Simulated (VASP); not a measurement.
# Si (I4/mmm) in VASP: single point with HSE06

Aim: the single point of Si with HSE06.

Everything below comes from runs of VASP 6.6.1. Logs are shortened: lines on timing, memory, paths and dates and some standing lists are left out, and cuts for length are marked.

**1. The crystal as given**

The structure is tetragonal, space group I4/mmm (No. 139). Conventional cell: a = 3.318 Å, b = 3.318 Å, c = 2.692 Å, α = 90.00°, β = 90.00°, γ = 90.00°. Around Si (site symmetry 4/mmm) lie 10 Si at 2.69 to 2.70 Å.

This isn't the form of Si at room conditions, which is diamond.

**2. Single point, HSE06**

POSCAR

```
Si
1.0
   -1.6588233236      1.6588233236      1.3462252449
    1.6588233236     -1.6588233236      1.3462252449
    1.6588233236      1.6588233236     -1.3462252449
Si
1
Direct
    0.0000000000      0.0000000000      0.0000000000
```

INCAR.step1

```
PREC     = Accurate       # precision mode
ENCUT    = 520            # plane-wave cutoff, eV
EDIFF    = 1E-5           # SCF threshold, eV
ISMEAR   = -1             # smearing method
SIGMA    = 0.05           # smearing width, eV
LREAL    = False          # projectors in reciprocal space
LASPH    = True           # aspherical terms in the spheres
NELM     = 80             # most SCF steps
ALGO     = Normal         # electronic algorithm
ISIF     = 2              # what is computed and relaxed
LWAVE    = True           # write WAVECAR
LCHARG   = False          # write CHGCAR
GGA      = PE             # functional
NBANDS   = 8              # bands
```

INCAR.step2

```
PREC     = Accurate       # precision mode
ENCUT    = 520            # plane-wave cutoff, eV
EDIFF    = 1E-7           # SCF threshold, eV
ISMEAR   = -1             # smearing method
SIGMA    = 0.05           # smearing width, eV
LREAL    = False          # projectors in reciprocal space
LASPH    = True           # aspherical terms in the spheres
NELM     = 80             # most SCF steps
ALGO     = Normal         # electronic algorithm
ISIF     = 2              # what is computed and relaxed
LWAVE    = False          # write WAVECAR
LCHARG   = False          # write CHGCAR
GGA      = PE             # functional
LHFCALC  = True           # exact exchange
HFSCREEN = 0.2079         # screening, 1/A
PRECFOCK = Normal       
ISTART   = 1            
NBANDS   = 8              # bands
```

KPOINTS

```
regular mesh
0
Gamma
  8 8 8
```

Potentials or basis: VASP PAW PBE potentials, release 64 (Si).

The run is started by

```bash
> cat potpaw_PBE.64/Si/POTCAR > POTCAR
> cp INCAR.step1 INCAR
> mpirun -np 1 vasp_std > vasp.out
> cp INCAR.step2 INCAR
> mpirun -np 1 vasp_std > vasp.out
```

OUTCAR:

```text
PREC = Accurate
   ENCUT = 520
   EDIFF = 1E-7
   ISMEAR = -1
   LREAL = False
   LASPH = True
   NELM = 80
   ISIF = 2
   GGA = PE
   LHFCALC = True
   HFSCREEN = 0.2079
   PRECFOCK = Normal
   ISTART = 1

 ion  position               nearest neighbor table
   1  0.000  0.000  0.000-

  LATTYP: Found a body centered tetragonal cell.
 ALAT       =     3.3176466472
 C/A-ratio  =     0.8115543263

  Lattice vectors:

 A1 = (  -1.6588233236,   1.6588233236,   1.3462252449)
 A2 = (   1.6588233236,  -1.6588233236,   1.3462252449)
 A3 = (   1.6588233236,   1.6588233236,  -1.3462252449)

Analysis of symmetry for initial positions (statically):
=====================================================================
 Subroutine PRICEL returns:
 Original cell was already a primitive cell.

 Routine SETGRP: Setting up the symmetry group for a
 body centered tetragonal supercell.

 Subroutine GETGRP returns: Found 16 space group operations
 (whereof 16 operations were pure point group operations)
 out of a pool of 16 trial point group operations.

The static configuration has the point symmetry D_4h.

Analysis of symmetry for dynamics (positions and initial velocities):
=====================================================================
 Subroutine PRICEL returns:
 Original cell was already a primitive cell.

 Routine SETGRP: Setting up the symmetry group for a
 body centered tetragonal supercell.

 Subroutine GETGRP returns: Found 16 space group operations
 (whereof 16 operations were pure point group operations)
 out of a pool of 16 trial point group operations.

The dynamic configuration has the point symmetry D_4h.

 Subroutine INISYM returns: Found 16 space group operations
 (whereof 16 operations are pure point group operations),
 and found     1 'primitive' translations

----------------------------------------------------------------------------------------

                                     Primitive cell

  volume of cell :      14.8176

  direct lattice vectors                    reciprocal lattice vectors
    -1.658823324  1.658823324  1.346225245     0.000000000  0.301418477  0.371408872
     1.658823324 -1.658823324  1.346225245     0.301418477  0.000000000  0.371408872
     1.658823324  1.658823324 -1.346225245     0.301418477  0.301418477  0.000000000

  length of vectors
     2.704757299  2.704757299  2.704757299     0.478327972  0.478327972  0.426270098

  position of ions in fractional coordinates (direct lattice)
     0.000000000  0.000000000  0.000000000

  ion indices of the primitive-cell ions
   primitive index   ion index
                 1           1

----------------------------------------------------------------------------------------

 KPOINTS: regular mesh

Automatic generation of k-mesh.
 Grid dimensions read from file:
 generate k-points for:    8    8    8

 Generating k-lattice:

  Cartesian coordinates                     Fractional coordinates (reciprocal lattice)
     0.000000000  0.037677310  0.046426109     0.125000000  0.000000000 -0.000000000
     0.037677310  0.000000000  0.046426109     0.000000000  0.125000000 -0.000000000
     0.037677310  0.037677310  0.000000000     0.000000000  0.000000000  0.125000000

  Length of vectors
     0.059790996  0.059790996  0.053283762

  Shift w.r.t. Gamma in fractional coordinates (k-lattice)
     0.000000000  0.000000000  0.000000000

 Subroutine IBZKPT returns following result:
 ===========================================

 Found     59 irreducible k-points:

 Following reciprocal coordinates:
            Coordinates               Weight
  0.000000  0.000000  0.000000      1.000000
  0.125000  0.000000  0.000000      8.000000
  0.250000  0.000000  0.000000      8.000000
  0.375000 -0.000000  0.000000      8.000000
  0.500000  0.000000  0.000000      4.000000
  0.125000  0.125000  0.000000      8.000000
[... 16 lines left out ...]
  0.250000  0.125000  0.125000     16.000000
  0.375000  0.125000  0.125000      8.000000
 [... further k-points ...]
   k-points           NKPTS =     59   k-points in BZ     NKDIM =    512   number of bands    NBANDS=      8
   number of dos      NEDOS =    301   number of ions     NIONS =      1
   total plane-waves  NPLWV =   8000
   dimension x,y,z NGX =    20 NGY =   20 NGZ =   20
   dimension x,y,z NGXF=    40 NGYF=   40 NGZF=   40
   ions per type =               1
   NGX,Y,Z   is equivalent  to a cutoff of  12.29, 12.29, 12.29 a.u.
   NGXF,Y,Z  is equivalent  to a cutoff of  24.59, 24.59, 24.59 a.u.
 SYSTEM =  unknown system
   PREC   = accura    normal or accurate (medium, high low for compatibility)
   ISTART =      1    job   : 0-new  1-cont  2-samecut
   ICHARG =      0    charge: 1-file 2-atom 10-const
   ISPIN  =      1    spin polarized calculation?
   LNONCOLLINEAR =      F non collinear calculations
   LSORBIT =      F    spin-orbit coupling
   LASPH  =      T    aspherical Exc in radial PAW
   ENCUT  =  520.0 eV  38.22 Ry    6.18 a.u.   5.03  5.03  5.03*2*pi/ulx,y,z
   NELM   =     80;   NELMIN=  2; NELMDL=  0     # of ELM steps
   EDIFF  = 0.1E-06   stopping-criterion for ELM
   LREAL  =      F    real-space projection
   EDIFFG = 0.1E-05   stopping-criterion for IOM
   NSW    =      0    number of steps for IOM
   IBRION =     -1    ionic relax: 0-MD 1-quasi-New 2-CG
   NFREE  =      0    steps in history (QN), initial steepest desc. (CG)
   ISIF   =      2    stress and relaxation
   ISYM   =      3    0-nonsym 1-usesym 2-fastsym
   POTIM  = 0.5000    time-step for ionic-motion
   TEBEG  =    0.0;   TEEND  =   0.0 temperature during run
   PSTRESS=    0.0 pullay stress
   NELECT =       4.0000    total number of electrons
   NUPDOWN=      -1.0000    fix difference up-down
   EMIN   =  10.00;   EMAX   =-10.00  energy-range for DOS
   EFERMI =   0.00;   METHOD = LEGACY
   ISMEAR =    -1;   SIGMA  =   0.05  broadening in eV -4-tet -1-fermi 0-gaus
   EFERMI_NEDOS =   21; number of points for ismear=-14 and -15
   IALGO  =     38    algorithm
   IMIX   =      1    mixing-type and parameters
     AMIX     =   0.40;   BMIX     =  1.00
     AMIX_MAG =   1.60;   BMIX_MAG =  1.00
  volume/ion in A,a.u.               =      14.82        99.99
  Fermi-wavevector in a.u.,A,eV,Ry     =   1.058040  1.999406 15.231029  1.119449
  Thomas-Fermi vector in A             =   2.193335
   LORBIT       =      0    0 simple, 1 ext, 2 COOP (PROOUT), +10 PAW based schemes
   GGA     = PE    functional components
   LHFCALC =     T    Hartree Fock is set to
   PRECFOCK=normal    Normal, Fast or Accurate (Low or Medium for compatibility)
   ENCUT4O =  -1.0   cutoff for four orbital integrals eV
   NKREDX  =     1    reduce k-point grid by
   NKREDY  =     1    reduce k-point grid by
   NKREDZ  =     1    reduce k-point grid by
   AEXX    =    0.2500 exact exchange contribution
   HFSCREEN=    0.2079 screening length (either q_TF or 0.3 A-1)
   HFSCREENC=   0.2079 screening length for correlation (either q_TF or 0.3 A-1)
   ENCUTFOCK=  -1.0 apply spherical cutoff to Coloumb kernel
   IVDW    =     0    specifies the selected vdW correction
   LEPSILON=     F    determine dielectric tensor
   LRPA    =     F    only Hartree local field effects (RPA)
 non-spin polarized calculation
  energy-cutoff  :      520.00
  volume of cell :       14.82
 maximum number of plane-waves:       410
  NGX = 16; NGY = 16; NGZ = 16

 number of electron       4.0000000 magnetization

 Free energy of the ion-electron system (eV)
  ---------------------------------------------------
  ext. energy  EPLUGINS =         0.00000000
  ---------------------------------------------------
  free energy    TOTEN  =        -5.68836620 eV

  energy without entropy =       -5.68718143  energy(sigma->0) =       -5.68777382

 E-fermi :  10.0366     XC(G=0):  -9.1227

 val. band max:        9.9796720314   @ k =  -0.2500   0.2500   0.0000
 cond. band min:      10.1355296351   @ k =   0.3750   0.3750   0.0000
 fundamental gap:      0.1558576037
 Fermi energy:        10.0365536755

 k-point     1 :       0.0000    0.0000    0.0000
  band No.  band energies     occupation
      1      -6.2562      2.00000
      2      20.1626      0.00000
      3      20.4017      0.00000
      4      20.4017      0.00000
      5      23.5972      0.00000
      6      24.1154      0.00000
      7      25.9158      0.00000
      8      25.9158      0.00000

 k-point     2 :       0.1250    0.0000    0.0000
  band No.  band energies     occupation
      1      -5.6817      2.00000
      2      17.6684      0.00000
      3      19.1998      0.00000
      4      19.9440      0.00000
      5      22.2860      0.00000
      6      24.5163      0.00000
      7      24.9860      0.00000
      8      26.2672      0.00000

 k-point     3 :       0.2500    0.0000    0.0000
  band No.  band energies     occupation
      1      -3.9611      2.00000
      2      13.8422      0.00000
      3      15.9319      0.00000
      4      17.8483      0.00000
      5      19.7765      0.00000
      6      22.1774      0.00000
      7      27.9104      0.00000
      8      28.8501      0.00000

 k-point     4 :       0.3750   -0.0000    0.0000
  band No.  band energies     occupation
      1      -1.1003      2.00000
      2       7.9757      2.00000
      3      15.1025      0.00000
      4      17.0506      0.00000
      5      17.6285      0.00000
      6      20.2951      0.00000
      7      28.4957      0.00000
      8      33.3253      0.00000

 k-point     5 :       0.5000    0.0000    0.0000
  band No.  band energies     occupation
      1       2.8126      2.00000
      2       2.9816      2.00000
      3      14.9415      0.00000
      4      16.7743      0.00000
      5      16.8377      0.00000
      6      19.5724      0.00000
      7      29.3213      0.00000
      8      31.7692      0.00000
[... 177 lines left out ...]
 k-point    22 :       0.1250    0.1250    0.1250
  band No.  band energies     occupation
      1      -3.0593      2.00000
      2      11.3089      0.00000
      3      14.0395      0.00000
      4      15.4795      0.00000
      5      23.5984      0.00000
      6      24.6775      0.00000
      7      27.4555      0.00000
      8      29.2353      0.00000

 k-point    23 :       0.2500    0.1250    0.1250
  band No.  band energies     occupation
      1      -0.2023      2.00000
      2       8.7842      2.00000
      3      10.6324      0.00001
      4      12.4927      0.00000
      5      23.5715      0.00000
      6      25.0730      0.00000
      7      29.2745      0.00000
      8      30.3610      0.00000

 k-point    24 :       0.3750    0.1250    0.1250
  band No.  band energies     occupation
      1       3.6804      2.00000
      2       3.8871      2.00000
      3      10.9929      0.00000
      4      11.0282      0.00000
      5      23.6210      0.00000
      6      24.4272      0.00000
      7      29.8636      0.00000
      8      32.8884      0.00000

 [... further k-points ...]

------------------------ aborting loop because EDIFF is reached ----------------------------------------

  FORCE on cell =-STRESS in cart. coord.  units (eV):
  Direction    XX          YY          ZZ          XY          YZ          ZX
  --------------------------------------------------------------------------------------
  -------------------------------------------------------------------------------------
  Total       -0.0671184     -0.0671184     -0.9039069      0.0000000      0.0000000      0.0000000
  in kB       -7.2572870     -7.2572870    -97.7363906      0.0000000      0.0000000      0.0000000
  external PRESSURE =     -37.4169882 kB  Pullay stress =       0.0000000 kB

 VOLUME and BASIS-vectors are now :
 -----------------------------------------------------------------------------
  energy-cutoff  :      520.00
  volume of cell :       14.82
      direct lattice vectors                 reciprocal lattice vectors
    -1.658823324  1.658823324  1.346225245     0.000000000  0.301418477  0.371408872
     1.658823324 -1.658823324  1.346225245     0.301418477  0.000000000  0.371408872
     1.658823324  1.658823324 -1.346225245     0.301418477  0.301418477  0.000000000

 POSITION                                       TOTAL-FORCE (eV/Angst)
 -----------------------------------------------------------------------------------
      0.00000      0.00000      0.00000         0.000000     -0.000000     -0.000000
 -----------------------------------------------------------------------------------
    total drift:                               -0.000003     -0.000001      0.000007

  FREE ENERGIE OF THE ION-ELECTRON SYSTEM (eV)
  ---------------------------------------------------
  free  energy   TOTEN  =        -5.6883662042 eV

  energy  without entropy=       -5.6871814309  energy(sigma->0) =       -5.68777382
```

Wall time 5.6 min (1 thread of Intel Xeon Platinum 8488C (Sapphire Rapids), shared host); peak memory 0.22 GiB.

Results:

```yaml
Free_energy: -5.6884 eV
Pressure: -3.7 GPa
Band_gap_on_the_k_mesh: none (metal or under the smearing width)
```

Caveat: the k mesh is coarse (spacing up to 0.38 Å⁻¹), so the values aren't converged, least of all with exact exchange; the PAW data sets were made with another functional, which shifts forces and pressure a little.
